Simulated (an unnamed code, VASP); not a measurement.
# CaF2: VASP beside the unnamed code, part 2 of 3

Aim: how closely do two programs agree when they are given the same cell, functional and k mesh?

VASP 6.6.1 and the unnamed code.

So far: Set-up; the unnamed code: single point, RPBE.

## Step 3: VASP: single point, RPBE

Level of this step: RPBE; plane waves and PAW (Ca_pv, F) (VASP).

The same cell, functional, mesh and smearing now go to VASP, with its own data sets and cutoff.

Lines of VASP's logs that name or quote its potential files are left out.

INCAR reads:

```
SYSTEM = CaF2
PREC = Normal
ENCUT = 400
EDIFF = 1E-05
NELM = 120
ISMEAR = 0
SIGMA = 0.05
LREAL = Auto
ALGO = Fast
GGA = RP
NBANDS = 112
LORBIT = 11
LWAVE = .FALSE.
LCHARG = .FALSE.
NCORE = 4
IDIPOL = 3
LDIPOL = .TRUE.
DIPOL = 0.5 0.5 0.403
```

POSCAR reads:

```
CaF2
1.0
    7.7251415845      0.0000000000      0.0000000000
    0.0000000000      5.4625000000      0.0000000000
    0.0000000000      0.0000000000     25.6649561883
Ca F
8 16
Direct
    0.2500000000      0.5000000000      0.2902790900
    0.7500000000      0.5000000000      0.2902790900
    0.5000000000      0.0000000000      0.3655289900
    0.0000000000      0.0000000000      0.3655289900
    0.7500000000      0.5000000000      0.4443259747
    0.2500000000      0.5000000000      0.4443259747
    0.0000000000      0.0000000000      0.5106866315
    0.5000000000      0.0000000000      0.5106866315
    0.5000000000      0.7500000000      0.2902790900
    0.0000000000      0.7500000000      0.2902790900
    0.5000000000      0.2500000000      0.2902790900
    0.0000000000      0.2500000000      0.2902790900
    0.7500000000      0.2500000000      0.3655289900
    0.2500000000      0.2500000000      0.3655289900
    0.7500000000      0.7500000000      0.3655289900
    0.2500000000      0.7500000000      0.3655289900
    0.0000000000      0.7488802941      0.4408737186
    0.5000000000      0.7488802941      0.4408737186
    0.0000000000      0.2511197059      0.4408737186
    0.5000000000      0.2511197059      0.4408737186
    0.2500000000      0.2371365437      0.5169037253
    0.7500000000      0.2371365437      0.5169037253
    0.2500000000      0.7628634563      0.5169037253
    0.7500000000      0.7628634563      0.5169037253
```

KPOINTS reads:

```
Automatic mesh
0
Gamma
2 3 1
0 0 0
```

The projector-augmented-wave data sets are Ca_pv and F (PBE family, release 64).

The run is started by

```
> mpirun -np 4 vasp_std
```

Numbers of over 12 decimals in the logs are rounded to 6 here.

Log:

```text
[banner, memory and clock lines left out]
running    4 mpi-ranks, on    1 nodes
 distrk:  each k-point on    4 cores,    1 groups
 distr:  one band on    4 cores,    1 groups

 POSCAR found type information on POSCAR CaF
 POSCAR found :  2 types and      24 ions
|                                                                             |
|               ----> ADVICE to this user running VASP <----                  |
|                                                                             |
|     You enforced a specific xc type in the INCAR file but a different       |
|     [... a line on the potential file left out ...]
|     I HOPE YOU KNOW WHAT YOU ARE DOING!                                     |
|                                                                             |

 LDA part: xc-table for (Slater+PW92), standard interpolation
 POSCAR, INCAR and KPOINTS ok, starting setup
 FFT: planning ... GRIDC
 FFT: planning ... GRID_SOFT
 FFT: planning ... GRID
 WAVECAR not read
 entering main loop
       N       E                     dE             d eps       ncg     rms          rms(c)
DAV:   1     0.327931217223E+04    0.32793E+04   -0.54888E+04  1160   0.151E+03
DAV:   2     0.122585432240E+04   -0.20535E+04   -0.19421E+04   968   0.509E+02
DAV:   3     0.641541038221E+02   -0.11617E+04   -0.11167E+04  1392   0.278E+02
DAV:   4    -0.138227779986E+03   -0.20238E+03   -0.20151E+03  1344   0.149E+02
DAV:   5    -0.143501193686E+03   -0.52734E+01   -0.52656E+01  1352   0.340E+01    0.204E+01
RMM:   6    -0.130521554304E+03    0.12980E+02   -0.51058E+01  1532   0.216E+01    0.706E+00
RMM:   7    -0.130451077667E+03    0.70477E-01   -0.51647E+00  1569   0.643E+00    0.522E+00
RMM:   8    -0.130168018594E+03    0.28306E+00   -0.16321E+00  1569   0.509E+00    0.155E+00
RMM:   9    -0.130035822133E+03    0.13220E+00   -0.37975E-01  1602   0.176E+00    0.870E-01
RMM:  10    -0.129951338029E+03    0.84484E-01   -0.59626E-01  1562   0.205E+00    0.103E+00
RMM:  11    -0.129886139294E+03    0.65199E-01   -0.12094E-01  1537   0.105E+00    0.509E-01
RMM:  12    -0.129873195485E+03    0.12944E-01   -0.86406E-02  1576   0.756E-01    0.146E-01
RMM:  13    -0.129877562664E+03   -0.43672E-02   -0.15631E-02  1572   0.369E-01    0.155E-01
RMM:  14    -0.129880186199E+03   -0.26235E-02   -0.81227E-03  1608   0.233E-01    0.445E-02
RMM:  15    -0.129886158756E+03   -0.59726E-02   -0.37003E-03  1560   0.154E-01    0.107E-01
RMM:  16    -0.129888815195E+03   -0.26564E-02   -0.17298E-03  1520   0.109E-01    0.269E-02
RMM:  17    -0.129890684569E+03   -0.18694E-02   -0.76144E-04  1432   0.646E-02    0.133E-02
RMM:  18    -0.129891492173E+03   -0.80760E-03   -0.29949E-04  1300   0.398E-02    0.111E-02
RMM:  19    -0.129891621914E+03   -0.12974E-03   -0.99937E-05  1183   0.280E-02    0.605E-03
WARNING in EDDRMM: call to ZHEGV failed, returncode =   6  3     62
RMM:  20    -0.129891708007E+03   -0.86093E-04   -0.62256E-05  1083   0.217E-02    0.229E-03
RMM:  21    -0.129891739521E+03   -0.31514E-04   -0.23642E-05  1010   0.187E-02    0.120E-03
RMM:  22    -0.129891760199E+03   -0.20678E-04   -0.13397E-05   871   0.140E-02    0.769E-04
RMM:  23    -0.129891767690E+03   -0.74913E-05   -0.12474E-05   884   0.144E-02
   1 F= -.12989177E+03 E0= -.12989177E+03  d E =-.938920E-15
```

OUTCAR, selected parts (step 3):

```text
ion  position               nearest neighbor table
   1  0.250  0.500  0.290-  14 2.37  16 2.37  11 2.37  12 2.37   9 2.37  10 2.37   3 3.86   4 3.86
                             3 3.86   4 3.86   2 3.86   2 3.86   6 3.95
   2  0.750  0.500  0.290-  13 2.37  15 2.37  11 2.37  12 2.37   9 2.37  10 2.37   3 3.86   4 3.86
                             3 3.86   4 3.86   1 3.86   1 3.86   5 3.95
   3  0.500  0.000  0.366-   9 2.37  11 2.37  13 2.37  14 2.37  15 2.37  16 2.37  18 2.37  20 2.37
                             8 3.73   2 3.86   1 3.86   1 3.86   2 3.86   4 3.86   4 3.86   5 3.91
   4  0.000  0.000  0.366-  10 2.37  12 2.37  13 2.37  14 2.37  15 2.37  16 2.37  17 2.37  19 2.37
                             7 3.73   2 3.86   1 3.86   1 3.86   2 3.86   3 3.86   3 3.86   5 3.91
   5  0.750  0.500  0.444-  22 2.35  24 2.35  19 2.36  20 2.36  17 2.36  18 2.36  13 2.44  15 2.44
                             7 3.75   8 3.75   7 3.75   8 3.75   6 3.86   6 3.86   4 3.91   4 3.91
   6  0.250  0.500  0.444-  21 2.35  23 2.35  19 2.36  20 2.36  17 2.36  18 2.36  14 2.44  16 2.44
                             7 3.75   8 3.75   7 3.75   8 3.75   5 3.86   5 3.86   4 3.91   4 3.91
   7  0.000  0.000  0.511-  17 2.26  19 2.26  21 2.33  22 2.33  23 2.33  24 2.33   4 3.73   5 3.75
                             6 3.75   5 3.75   6 3.75   8 3.86   8 3.86
   8  0.500  0.000  0.511-  18 2.26  20 2.26  21 2.33  22 2.33  23 2.33  24 2.33   3 3.73   5 3.75
                             6 3.75   5 3.75   6 3.75   7 3.86   7 3.86
   9  0.500  0.750  0.290-   3 2.37   2 2.37   1 2.37
  10  0.000  0.750  0.290-   4 2.37   2 2.37   1 2.37
  11  0.500  0.250  0.290-   3 2.37   2 2.37   1 2.37
  12  0.000  0.250  0.290-   4 2.37   2 2.37   1 2.37
  13  0.750  0.250  0.366-   2 2.37   3 2.37   4 2.37   5 2.44
  14  0.250  0.250  0.366-   1 2.37   3 2.37   4 2.37   6 2.44
  15  0.750  0.750  0.366-   2 2.37   3 2.37   4 2.37   5 2.44
  16  0.250  0.750  0.366-   1 2.37   3 2.37   4 2.37   6 2.44
  17  0.000  0.749  0.441-   7 2.26   6 2.36   5 2.36   4 2.37
  18  0.500  0.749  0.441-   8 2.26   6 2.36   5 2.36   3 2.37
  19  0.000  0.251  0.441-   7 2.26   6 2.36   5 2.36   4 2.37
  20  0.500  0.251  0.441-   8 2.26   6 2.36   5 2.36   3 2.37
  21  0.250  0.237  0.517-   7 2.33   8 2.33   6 2.35
  22  0.750  0.237  0.517-   7 2.33   8 2.33   5 2.35
  23  0.250  0.763  0.517-   7 2.33   8 2.33   6 2.35
  24  0.750  0.763  0.517-   7 2.33   8 2.33   5 2.35

  LATTYP: Found a simple orthorhombic cell.
 ALAT       =     5.4625000000
 B/A-ratio  =     1.4142135624
 C/A-ratio  =     4.6983901489

 Subroutine GETGRP returns: Found  4 space group operations
 (whereof  4 operations were pure point group operations)

The static configuration has the point symmetry C_2v.

 Found      4 irreducible k-points:

   k-points           NKPTS =      4   k-points in BZ     NKDIM =      4   number of bands    NBANDS=    112

   dimension x,y,z NGX =    40 NGY =   28 NGZ =  126
   dimension x,y,z NGXF=    80 NGYF=   56 NGZF=  252

   ENCUT  =  400.0 eV  29.40 Ry    5.42 a.u.  12.60  8.91 41.85*2*pi/ulx,y,z

   NELECT =     176.0000    total number of electrons

 k-points in reciprocal lattice and weights: Automatic mesh
   0.00000000  0.00000000  0.00000000       0.167
   0.50000000  0.00000000  0.00000000       0.167
   0.00000000  0.33333333  0.00000000       0.333
   0.50000000  0.33333333  0.00000000       0.333

 dipolmoment           0.000000      0.000000      0.156320 electrons x Angstroem

 average (electrostatic) potential at core
       1 -51.9443       2 -51.9443       3 -50.9709       4 -50.9709       5 -51.1960
       6 -51.1960       7 -51.5108       8 -51.5108       9 -80.4436      10 -80.4436
      11 -80.4436      12 -80.4436      13 -80.8549      14 -80.8549      15 -80.8549
      16 -80.8549      17 -81.2796      18 -81.2796      19 -81.2796      20 -81.2796
      21 -80.4976      22 -80.4976      23 -80.4976      24 -80.4976

 E-fermi :  -4.0205

 k-point     1 :       0.0000    0.0000    0.0000
  band No.  band energies     occupation
    ...
     84      -4.8804      2.00000
     85      -4.4479      2.00000
     86      -4.3848      2.00000
     87      -4.3500      2.00000
     88      -4.2909      2.00000
     89       0.5213      0.00000
     90       1.1784      0.00000
     91       2.4036      0.00000
     92       2.9265      0.00000
     93       3.0468      0.00000
    ...

 k-point     2 :       0.5000    0.0000    0.0000
  band No.  band energies     occupation
    ...
     84      -4.9052      2.00000
     85      -4.3851      2.00000
     86      -4.3851      2.00000
     87      -4.3291      2.00000
     88      -4.3291      2.00000
     89       1.2135      0.00000
     90       1.2803      0.00000
     91       1.8454      0.00000
     92       1.9153      0.00000
     93       3.4070      0.00000
    ...

 k-point     3 :       0.0000    0.3333    0.0000
  band No.  band energies     occupation
    ...
     84      -5.0250      2.00000
     85      -4.8326      2.00000
     86      -4.8104      2.00000
     87      -4.8078      2.00000
     88      -4.7145      2.00000
     89       1.1005      0.00000
     90       1.7781      0.00000
     91       2.6674      0.00000
     92       2.7906      0.00000
     93       3.1199      0.00000
    ...

  Total      -16.1167258     -5.3774444    -10.3720736      0.0000000      0.0000000      0.0000000
  in kB      -23.8423454     -7.9551448    -15.3439702      0.0000000      0.0000000      0.0000000
  external PRESSURE =     -15.7138201 kB  Pullay stress =       0.0000000 kB

  energy-cutoff  :      400.00
  volume of cell :     1083.02
      direct lattice vectors                 reciprocal lattice vectors
     7.725141585  0.000000000  0.000000000     0.129447466  0.000000000  0.000000000
     0.000000000  5.462500000  0.000000000     0.000000000  0.183066362  0.000000000
     0.000000000  0.000000000 25.664956188     0.000000000  0.000000000  0.038963636

 POSITION                                       TOTAL-FORCE (eV/Angst)
 -----------------------------------------------------------------------------------
      1.93129      2.73125      7.45000        -0.000000      0.000000      1.017877
      5.79386      2.73125      7.45000        -0.000000      0.000000      1.017877
      3.86257      0.00000      9.38129         0.000000      0.000000     -0.674303
      0.00000      0.00000      9.38129         0.000000      0.000000     -0.674303
      5.79386      2.73125     11.40361         0.000000      0.000000      0.021480
      1.93129      2.73125     11.40361        -0.000000      0.000000      0.021480
      0.00000      0.00000     13.10675        -0.000000      0.000000      0.261872
      3.86257      0.00000     13.10675        -0.000000      0.000000      0.261872
      3.86257      4.09688      7.45000        -0.000000     -0.478843     -0.604254
      0.00000      4.09688      7.45000        -0.000000     -0.478843     -0.604254
      3.86257      1.36563      7.45000         0.000000      0.478843     -0.604254
      0.00000      1.36563      7.45000        -0.000000      0.478843     -0.604254
      5.79386      1.36563      9.38129         0.000000      0.169187      0.036772
      1.93129      1.36563      9.38129         0.000000      0.169187      0.036772
      5.79386      4.09688      9.38129         0.000000     -0.169187      0.036772
      1.93129      4.09688      9.38129        -0.000000     -0.169187      0.036772
      0.00000      4.09076     11.31500        -0.000000     -0.013647     -0.031768
      3.86257      4.09076     11.31500        -0.000000     -0.013647     -0.031768
      0.00000      1.37174     11.31500        -0.000000      0.013647     -0.031768
      3.86257      1.37174     11.31500        -0.000000      0.013647     -0.031768
      1.93129      1.29536     13.26631         0.000000      0.148061      0.285788
      5.79386      1.29536     13.26631        -0.000000      0.148061      0.285788
      1.93129      4.16714     13.26631        -0.000000     -0.148061      0.285788
      5.79386      4.16714     13.26631        -0.000000     -0.148061      0.285788
 -----------------------------------------------------------------------------------
    total drift:                                0.000000      0.000000      0.030304

  FREE ENERGIE OF THE ION-ELECTRON SYSTEM (eV)
  ---------------------------------------------------
  free  energy   TOTEN  =      -129.8917676903 eV

  energy  without entropy=     -129.8917676903  energy(sigma->0) =     -129.89176769

 vacuum level on the upper side and lower side of the slab         1.862         1.185

 total charge
# of ion       s       p       d       tot
------------------------------------------
    1        0.149   6.144   0.453   6.746
    2        0.149   6.144   0.453   6.746
    3        0.167   6.183   0.515   6.865
    4        0.167   6.183   0.515   6.865
    5        0.163   6.178   0.502   6.843
    6        0.163   6.178   0.502   6.843
    7        0.171   6.179   0.544   6.894
    8        0.171   6.179   0.544   6.894
    9        1.772   4.395   0.000   6.166
   10        1.772   4.395   0.000   6.166
   11        1.772   4.395   0.000   6.166
   12        1.772   4.395   0.000   6.166
   13        1.772   4.420   0.000   6.192
   14        1.772   4.420   0.000   6.192
   15        1.772   4.420   0.000   6.192
   16        1.772   4.420   0.000   6.192
   17        1.773   4.430   0.000   6.203
   18        1.773   4.430   0.000   6.203
   19        1.773   4.430   0.000   6.203
   20        1.773   4.430   0.000   6.203
   21        1.772   4.402   0.000   6.173
   22        1.772   4.402   0.000   6.173
   23        1.772   4.402   0.000   6.173
   24        1.772   4.402   0.000   6.173
--------------------------------------------------
tot         29.656 119.952   4.029 153.638

[... 1 further part left out ...]
```

## Step 4: Differences

Known differences besides the PAW data sets themselves: the data sets hold 192 valence electrons in the unnamed code (default PAW (the set named soft_2) files) and 176 in VASP; the cutoff is 420 eV in the unnamed code and 400 eV in VASP (PREC = Normal, projectors in real space); the unnamed code makes its cores anew for this functional, VASP keeps those of its PBE data sets; VASP leaves aspherical gradient terms in its spheres out (LASPH is not set), the unnamed code keeps them. Total energies have different zeros and are not compared.

Both answers:

| quantity | unnamed code | VASP | difference |
| --- | --- | --- | --- |
| gap on the k mesh (eV) | 4.783 | 4.812 | -0.029 |

Forces on 10 of the 24 atoms, picked by the larger force of the two programs (eV/Å; atoms numbered as in POSCAR):

| atom | unnamed code x, y, z | VASP x, y, z |
| --- | --- | --- |
| Ca1 | 0.000, 0.000, 1.039 | 0.000, 0.000, 1.018 |
| Ca2 | 0.000, 0.000, 1.039 | 0.000, 0.000, 1.018 |
| Ca3 | 0.000, 0.000, -0.660 | 0.000, 0.000, -0.674 |
| Ca4 | 0.000, 0.000, -0.660 | 0.000, 0.000, -0.674 |
| F9 | 0.000, -0.490, -0.608 | 0.000, -0.479, -0.604 |
| F10 | 0.000, -0.490, -0.608 | 0.000, -0.479, -0.604 |
| F11 | 0.000, 0.490, -0.608 | 0.000, 0.479, -0.604 |
| F12 | 0.000, 0.490, -0.608 | 0.000, 0.479, -0.604 |
| F21 | 0.000, 0.130, 0.272 | 0.000, 0.148, 0.286 |
| F22 | 0.000, 0.130, 0.272 | 0.000, 0.148, 0.286 |

The forces differ by 9.4 meV/Å r.m.s., which is 3.3 % of the r.m.s. force of 0.29 eV/Å (both taken over all components).

(Continued in part 3 of 3.)

[Lines on the potential files, build, host, timing and source positions are cut from VASP's logs without a mark.]

[Logs are printed without paths, hosts, clocks, repeated set-up lines and the standing remarks that a program may print on its own settings, such as how far it seeks lower states.]

[Hosts, paths, dates, database ids (printed as entryN), source tags and the programs' standing remarks are cut or masked in the printed files.]
